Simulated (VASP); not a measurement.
# TePb2Se (R-3m) in VASP: single point with r2SCAN

Aim: the single point of TePb2Se with r2SCAN.

Everything below comes from runs of VASP 6.6.1. Logs are shortened: lines on timing, memory, paths and dates and some standing lists are left out, and cuts for length are marked.

### Step 1. The cell of the first run

Symmetry: R-3m, No. 166, trigonal system. Conventional cell: a = 4.582 Å, b = 4.582 Å, c = 22.438 Å, α = 90.00°, β = 90.00°, γ = 120.00°. Te (site symmetry -3m) has 6 Pb at 3.31 Å within 4.4 Å. Pb (site symmetry 3m) has 3 Se at 3.17 Å and 3 Te at 3.31 Å within 4.2 Å. Se (site symmetry -3m) has 6 Pb at 3.17 Å within 4.2 Å.

### Step 2. Single point, r2SCAN (33.99 Å³/atom)

The input, POSCAR:

```
TePb2Se
1.0
    2.2907575353      1.3225694796      7.4794438855
   -2.2907575353      1.3225694796      7.4794438855
    0.0000000000     -2.6451389593      7.4794438855
Te Pb Se
1 2 1
Direct
    0.5000000000      0.5000000000      0.5000000000
    0.7447549553      0.7447549553      0.7447549553
    0.2552450447      0.2552450447      0.2552450447
    0.0000000000      0.0000000000      0.0000000000
```

The input, INCAR.step1:

```
PREC     = Accurate       # precision mode
ENCUT    = 520            # plane-wave cutoff, eV
ISMEAR   = 0              # smearing method
SIGMA    = 0.02           # smearing width, eV
LREAL    = F              # projectors in reciprocal space
LASPH    = T              # aspherical terms in the spheres
NELM     = 100            # most SCF steps
NBANDS   = 28             # bands
GGA      = PE             # functional
ALGO     = Normal         # electronic algorithm
EDIFF    = 1E-4           # SCF threshold, eV
LWAVE    = T              # write WAVECAR
LCHARG   = F              # write CHGCAR
```

The input, INCAR.step2:

```
PREC     = Accurate       # precision mode
ENCUT    = 520            # plane-wave cutoff, eV
EDIFF    = 1E-7           # SCF threshold, eV
ISMEAR   = 0              # smearing method
SIGMA    = 0.02           # smearing width, eV
LREAL    = F              # projectors in reciprocal space
LASPH    = T              # aspherical terms in the spheres
NELM     = 100            # most SCF steps
ALGO     = Normal         # electronic algorithm
ISIF     = 2              # what is computed and relaxed
LWAVE    = F              # write WAVECAR
LCHARG   = T              # write CHGCAR
METAGGA  = R2SCAN         # meta-GGA
LMIXTAU  = T            
LELF     = T              # ELF
LVHAR    = T            
NBANDS   = 28             # bands
ISTART   = 1
```

The input, KPOINTS:

```
regular mesh
0
Gamma
  9 9 9
```

Potentials or basis: VASP PAW PBE potentials, release 64 (Te, Pb_d, Se).

Started as:

```sh
cat potpaw_PBE.64/Te/POTCAR potpaw_PBE.64/Pb_d/POTCAR potpaw_PBE.64/Se/POTCAR > POTCAR
cp INCAR.step1 INCAR
mpirun -np 1 vasp_std > vasp.out
cp INCAR.step2 INCAR
mpirun -np 1 vasp_std > vasp.out
```

OUTCAR:

```text
PREC = Accurate
   ENCUT = 520
   EDIFF = 1E-7
   ISMEAR = 0
   LREAL = F
   LASPH = T
   NELM = 100
   ISIF = 2
   METAGGA = R2SCAN
   ISTART = 1

 ion  position               nearest neighbor table
   1  0.500  0.500  0.500-   3 3.31   2 3.31   3 3.31   3 3.31   2 3.31   2 3.31
   2  0.745  0.745  0.745-   4 3.17   4 3.17   4 3.17   1 3.31   1 3.31   1 3.31
   3  0.255  0.255  0.255-   4 3.17   4 3.17   4 3.17   1 3.31   1 3.31   1 3.31
   4  0.000  0.000  0.000-   2 3.17   3 3.17   2 3.17   2 3.17   3 3.17   3 3.17

  LATTYP: Found a trigonal (rhomboedric) cell.
 ALAT       =     7.9334003397
 COS(alpha) =     0.8332485948

  Lattice vectors:

 A1 = (   2.2907575353,   1.3225694796,   7.4794438855)
 A2 = (  -2.2907575353,   1.3225694796,   7.4794438855)
 A3 = (   0.0000000000,  -2.6451389593,   7.4794438855)

Analysis of symmetry for initial positions (statically):
=====================================================================
 Subroutine PRICEL returns:
 Original cell was already a primitive cell.

 Routine SETGRP: Setting up the symmetry group for a
 trigonal (rhombohedral) supercell.

 Subroutine GETGRP returns: Found 12 space group operations
 (whereof 12 operations were pure point group operations)
 out of a pool of 12 trial point group operations.

The static configuration has the point symmetry D_3d.

Analysis of symmetry for dynamics (positions and initial velocities):
=====================================================================
 Subroutine PRICEL returns:
 Original cell was already a primitive cell.

 Routine SETGRP: Setting up the symmetry group for a
 trigonal (rhombohedral) supercell.

 Subroutine GETGRP returns: Found 12 space group operations
 (whereof 12 operations were pure point group operations)
 out of a pool of 12 trial point group operations.

The dynamic configuration has the point symmetry D_3d.

 Subroutine INISYM returns: Found 12 space group operations
 (whereof 12 operations are pure point group operations),
 and found     1 'primitive' translations

----------------------------------------------------------------------------------------

                                     Primitive cell

  volume of cell :     135.9622

  direct lattice vectors                    reciprocal lattice vectors
     2.290757535  1.322569480  7.479443886     0.218268408  0.126017324  0.044566593
    -2.290757535  1.322569480  7.479443886    -0.218268408  0.126017324  0.044566593
     0.000000000 -2.645138959  7.479443886     0.000000000 -0.252034648  0.044566593

  length of vectors
     7.933400340  7.933400340  7.933400340     0.255944613  0.255944613  0.255944613

  position of ions in fractional coordinates (direct lattice)
     0.500000000  0.500000000  0.500000000
     0.744754955  0.744754955  0.744754955
     0.255245045  0.255245045  0.255245045
     0.000000000  0.000000000  0.000000000

  ion indices of the primitive-cell ions
   primitive index   ion index
                 1           1
                 2           2
                 3           3
                 4           4

----------------------------------------------------------------------------------------

 KPOINTS: regular mesh

Automatic generation of k-mesh.
 Grid dimensions read from file:
 generate k-points for:    9    9    9

 Generating k-lattice:

  Cartesian coordinates                     Fractional coordinates (reciprocal lattice)
     0.024252045  0.014001925  0.004951844     0.111111111  0.000000000  0.000000000
    -0.024252045  0.014001925  0.004951844     0.000000000  0.111111111  0.000000000
     0.000000000 -0.028003850  0.004951844     0.000000000  0.000000000  0.111111111

  Length of vectors
     0.028438290  0.028438290  0.028438290

  Shift w.r.t. Gamma in fractional coordinates (k-lattice)
     0.000000000  0.000000000  0.000000000

 Subroutine IBZKPT returns following result:
 ===========================================

 Found     85 irreducible k-points:

 Following reciprocal coordinates:
            Coordinates               Weight
  0.000000  0.000000  0.000000      1.000000
  0.111111  0.000000 -0.000000      6.000000
  0.222222  0.000000 -0.000000      6.000000
  0.333333 -0.000000 -0.000000      6.000000
  0.444444  0.000000 -0.000000      6.000000
  0.111111  0.111111 -0.000000      6.000000
[... 16 lines left out ...]
 -0.333333  0.333333  0.000000      6.000000
  0.444444  0.444444 -0.000000      6.000000
 [... further k-points ...]
   k-points           NKPTS =     85   k-points in BZ     NKDIM =     85   number of bands    NBANDS=     28
   number of dos      NEDOS =    301   number of ions     NIONS =      4
   total plane-waves  NPLWV = 216000
   dimension x,y,z NGX =    60 NGY =   60 NGZ =   60
   dimension x,y,z NGXF=   120 NGYF=  120 NGZF=  120
   ions per type =               1   2   1
   NGX,Y,Z   is equivalent  to a cutoff of  12.57, 12.57, 12.57 a.u.
   NGXF,Y,Z  is equivalent  to a cutoff of  25.15, 25.15, 25.15 a.u.
 SYSTEM =  unknown system
   PREC   = accura    normal or accurate (medium, high low for compatibility)
   ISTART =      1    job   : 0-new  1-cont  2-samecut
   ICHARG =      0    charge: 1-file 2-atom 10-const
   ISPIN  =      1    spin polarized calculation?
   LNONCOLLINEAR =      F non collinear calculations
   LSORBIT =      F    spin-orbit coupling
   LASPH  =      T    aspherical Exc in radial PAW
   ENCUT  =  520.0 eV  38.22 Ry    6.18 a.u.  14.75 14.75 14.75*2*pi/ulx,y,z
   NELM   =    100;   NELMIN=  2; NELMDL=  0     # of ELM steps
   EDIFF  = 0.1E-06   stopping-criterion for ELM
   LREAL  =      F    real-space projection
   EDIFFG = 0.1E-05   stopping-criterion for IOM
   NSW    =      0    number of steps for IOM
   IBRION =     -1    ionic relax: 0-MD 1-quasi-New 2-CG
   NFREE  =      0    steps in history (QN), initial steepest desc. (CG)
   ISIF   =      2    stress and relaxation
   ISYM   =      2    0-nonsym 1-usesym 2-fastsym
   POTIM  = 0.5000    time-step for ionic-motion
   TEBEG  =    0.0;   TEEND  =   0.0 temperature during run
   PSTRESS=    0.0 pullay stress
   NELECT =      40.0000    total number of electrons
   NUPDOWN=      -1.0000    fix difference up-down
   EMIN   =  10.00;   EMAX   =-10.00  energy-range for DOS
   EFERMI =   0.00;   METHOD = LEGACY
   ISMEAR =     0;   SIGMA  =   0.02  broadening in eV -4-tet -1-fermi 0-gaus
   EFERMI_NEDOS =   21; number of points for ismear=-14 and -15
   IALGO  =     38    algorithm
   IMIX   =      4    mixing-type and parameters
     AMIX     =   0.40;   BMIX     =  1.00
     AMIX_MAG =   1.60;   BMIX_MAG =  1.00
  volume/ion in A,a.u.               =      33.99       229.38
  Fermi-wavevector in a.u.,A,eV,Ry     =   1.088818  2.057568 16.130053  1.185525
  Thomas-Fermi vector in A             =   2.225008
   LORBIT       =      0    0 simple, 1 ext, 2 COOP (PROOUT), +10 PAW based schemes
   METAGGA = R2SCAN    functional components
   LHFCALC =     F    Hartree Fock is set to
   AEXX    =    0.0000 exact exchange contribution
   IVDW    =     0    specifies the selected vdW correction
   LEPSILON=     F    determine dielectric tensor
   LRPA    =     F    only Hartree local field effects (RPA)
 non-spin polarized calculation
 Gauss-broadening in eV      SIGMA  =   0.02
  energy-cutoff  :      520.00
  volume of cell :      135.96
 maximum number of plane-waves:      3697
   NGX = 29   NGY = 29   NGZ = 29

 number of electron      40.0000000 magnetization

 Free energy of the ion-electron system (eV)
  ---------------------------------------------------
  ext. energy  EPLUGINS =         0.00000000
  ---------------------------------------------------
  free energy    TOTEN  =      -154.55385341 eV

  energy without entropy =     -154.55385341  energy(sigma->0) =     -154.55385341

 E-fermi :   4.2577     XC(G=0):  -9.5221

 val. band max:        4.1219450026   @ k =   0.0000   0.0000   0.0000
 cond. band min:       5.1947281031   @ k =   0.0000   0.0000   0.0000
 fundamental gap:      1.0727831005
 Fermi energy:         4.2576675039

 k-point     1 :       0.0000    0.0000    0.0000
  band No.  band energies     occupation
      1     -13.1398      2.00000
      2     -13.1398      2.00000
      3     -13.1281      2.00000
      4     -13.1281      2.00000
      5     -13.1269      2.00000
      6     -13.1252      2.00000
[... 20 lines left out ...]
     27      10.8349      0.00000
     28      10.9098      0.00000

 k-point     2 :       0.1111    0.0000   -0.0000
  band No.  band energies     occupation
      1     -13.1438      2.00000
      2     -13.1377      2.00000
      3     -13.1292      2.00000
      4     -13.1278      2.00000
      5     -13.1270      2.00000
      6     -13.1250      2.00000
[... 20 lines left out ...]
     27      10.5054      0.00000
     28      11.1698      0.00000

 k-point     3 :       0.2222    0.0000   -0.0000
  band No.  band energies     occupation
      1     -13.1540      2.00000
      2     -13.1349      2.00000
      3     -13.1334      2.00000
      4     -13.1289      2.00000
      5     -13.1275      2.00000
      6     -13.1214      2.00000
[... 20 lines left out ...]
     27      10.0662      0.00000
     28      11.8911      0.00000

 k-point     4 :       0.3333   -0.0000   -0.0000
  band No.  band energies     occupation
      1     -13.1647      2.00000
      2     -13.1440      2.00000
      3     -13.1316      2.00000
      4     -13.1300      2.00000
      5     -13.1251      2.00000
      6     -13.1212      2.00000
[... 578 lines left out ...]
     27      10.0126      0.00000
     28      11.5940      0.00000

 k-point    23 :      -0.3333    0.3333    0.0000
  band No.  band energies     occupation
      1     -13.1712      2.00000
      2     -13.1539      2.00000
      3     -13.1322      2.00000
      4     -13.1256      2.00000
      5     -13.1227      2.00000
      6     -13.1203      2.00000
[... 20 lines left out ...]
     27      11.0993      0.00000
     28      11.6344      0.00000

 k-point    24 :       0.4444    0.4444   -0.0000
  band No.  band energies     occupation
      1     -13.1865      2.00000
      2     -13.1407      2.00000
      3     -13.1386      2.00000
      4     -13.1359      2.00000
      5     -13.1243      2.00000
      6     -13.1156      2.00000
[... 20 lines left out ...]
     27      10.3019      0.00000
     28      12.8376      0.00000

 [... further k-points ...]

------------------------ aborting loop because EDIFF is reached ----------------------------------------

  FORCE on cell =-STRESS in cart. coord.  units (eV):
  Direction    XX          YY          ZZ          XY          YZ          ZX
  --------------------------------------------------------------------------------------
  -------------------------------------------------------------------------------------
  Total       -2.0296595     -2.0296595     -2.0266753      0.0000000      0.0000000      0.0000000
  in kB      -23.9174899    -23.9174899    -23.8823241      0.0000000      0.0000000      0.0000000
  external PRESSURE =     -23.9057680 kB  Pullay stress =       0.0000000 kB

 VOLUME and BASIS-vectors are now :
 -----------------------------------------------------------------------------
  energy-cutoff  :      520.00
  volume of cell :      135.96
      direct lattice vectors                 reciprocal lattice vectors
     2.290757535  1.322569480  7.479443886     0.218268408  0.126017324  0.044566593
    -2.290757535  1.322569480  7.479443886    -0.218268408  0.126017324  0.044566593
     0.000000000 -2.645138959  7.479443886     0.000000000 -0.252034648  0.044566593

 POSITION                                       TOTAL-FORCE (eV/Angst)
 -----------------------------------------------------------------------------------
      0.00000     -0.00000     11.21917         0.000000     -0.000000      0.000000
      0.00000     -0.00000     16.71106         0.000000      0.000000     -0.000354
      0.00000     -0.00000      5.72727         0.000000     -0.000000      0.000354
      0.00000      0.00000      0.00000         0.000000      0.000000     -0.000000
 -----------------------------------------------------------------------------------
    total drift:                               -0.000000     -0.000000     -0.000000

  FREE ENERGIE OF THE ION-ELECTRON SYSTEM (eV)
  ---------------------------------------------------
  free  energy   TOTEN  =      -154.5538534106 eV

  energy  without entropy=     -154.5538534106  energy(sigma->0) =     -154.55385341
```

Wall time 74 min (1 thread of AMD EPYC 7R13 (Zen 3), shared host); peak memory 0.73 GiB.

Results:

```yaml
Free_energy: -154.5539 eV
Pressure: -2.4 GPa
Band_gap_on_the_k_mesh: 1.07 eV
```

Levels at points of the mesh, in eV from the valence-band top:
| k point | band 17 | band 18 | band 19 | band 20 | band 21 | band 22 | band 23 | band 24 |
| --- | --- | --- | --- | --- | --- | --- | --- | --- |
| (0.00, 0.00, 0.00) | -1.32 | -0.70 | -0.70 | 0.00 | 1.07 | 1.90 | 1.90 | 4.58 |

Caveat: the PAW data sets were made with another functional, which shifts forces and pressure a little; spin-orbit coupling is left out, which moves the levels of the heavy elements.
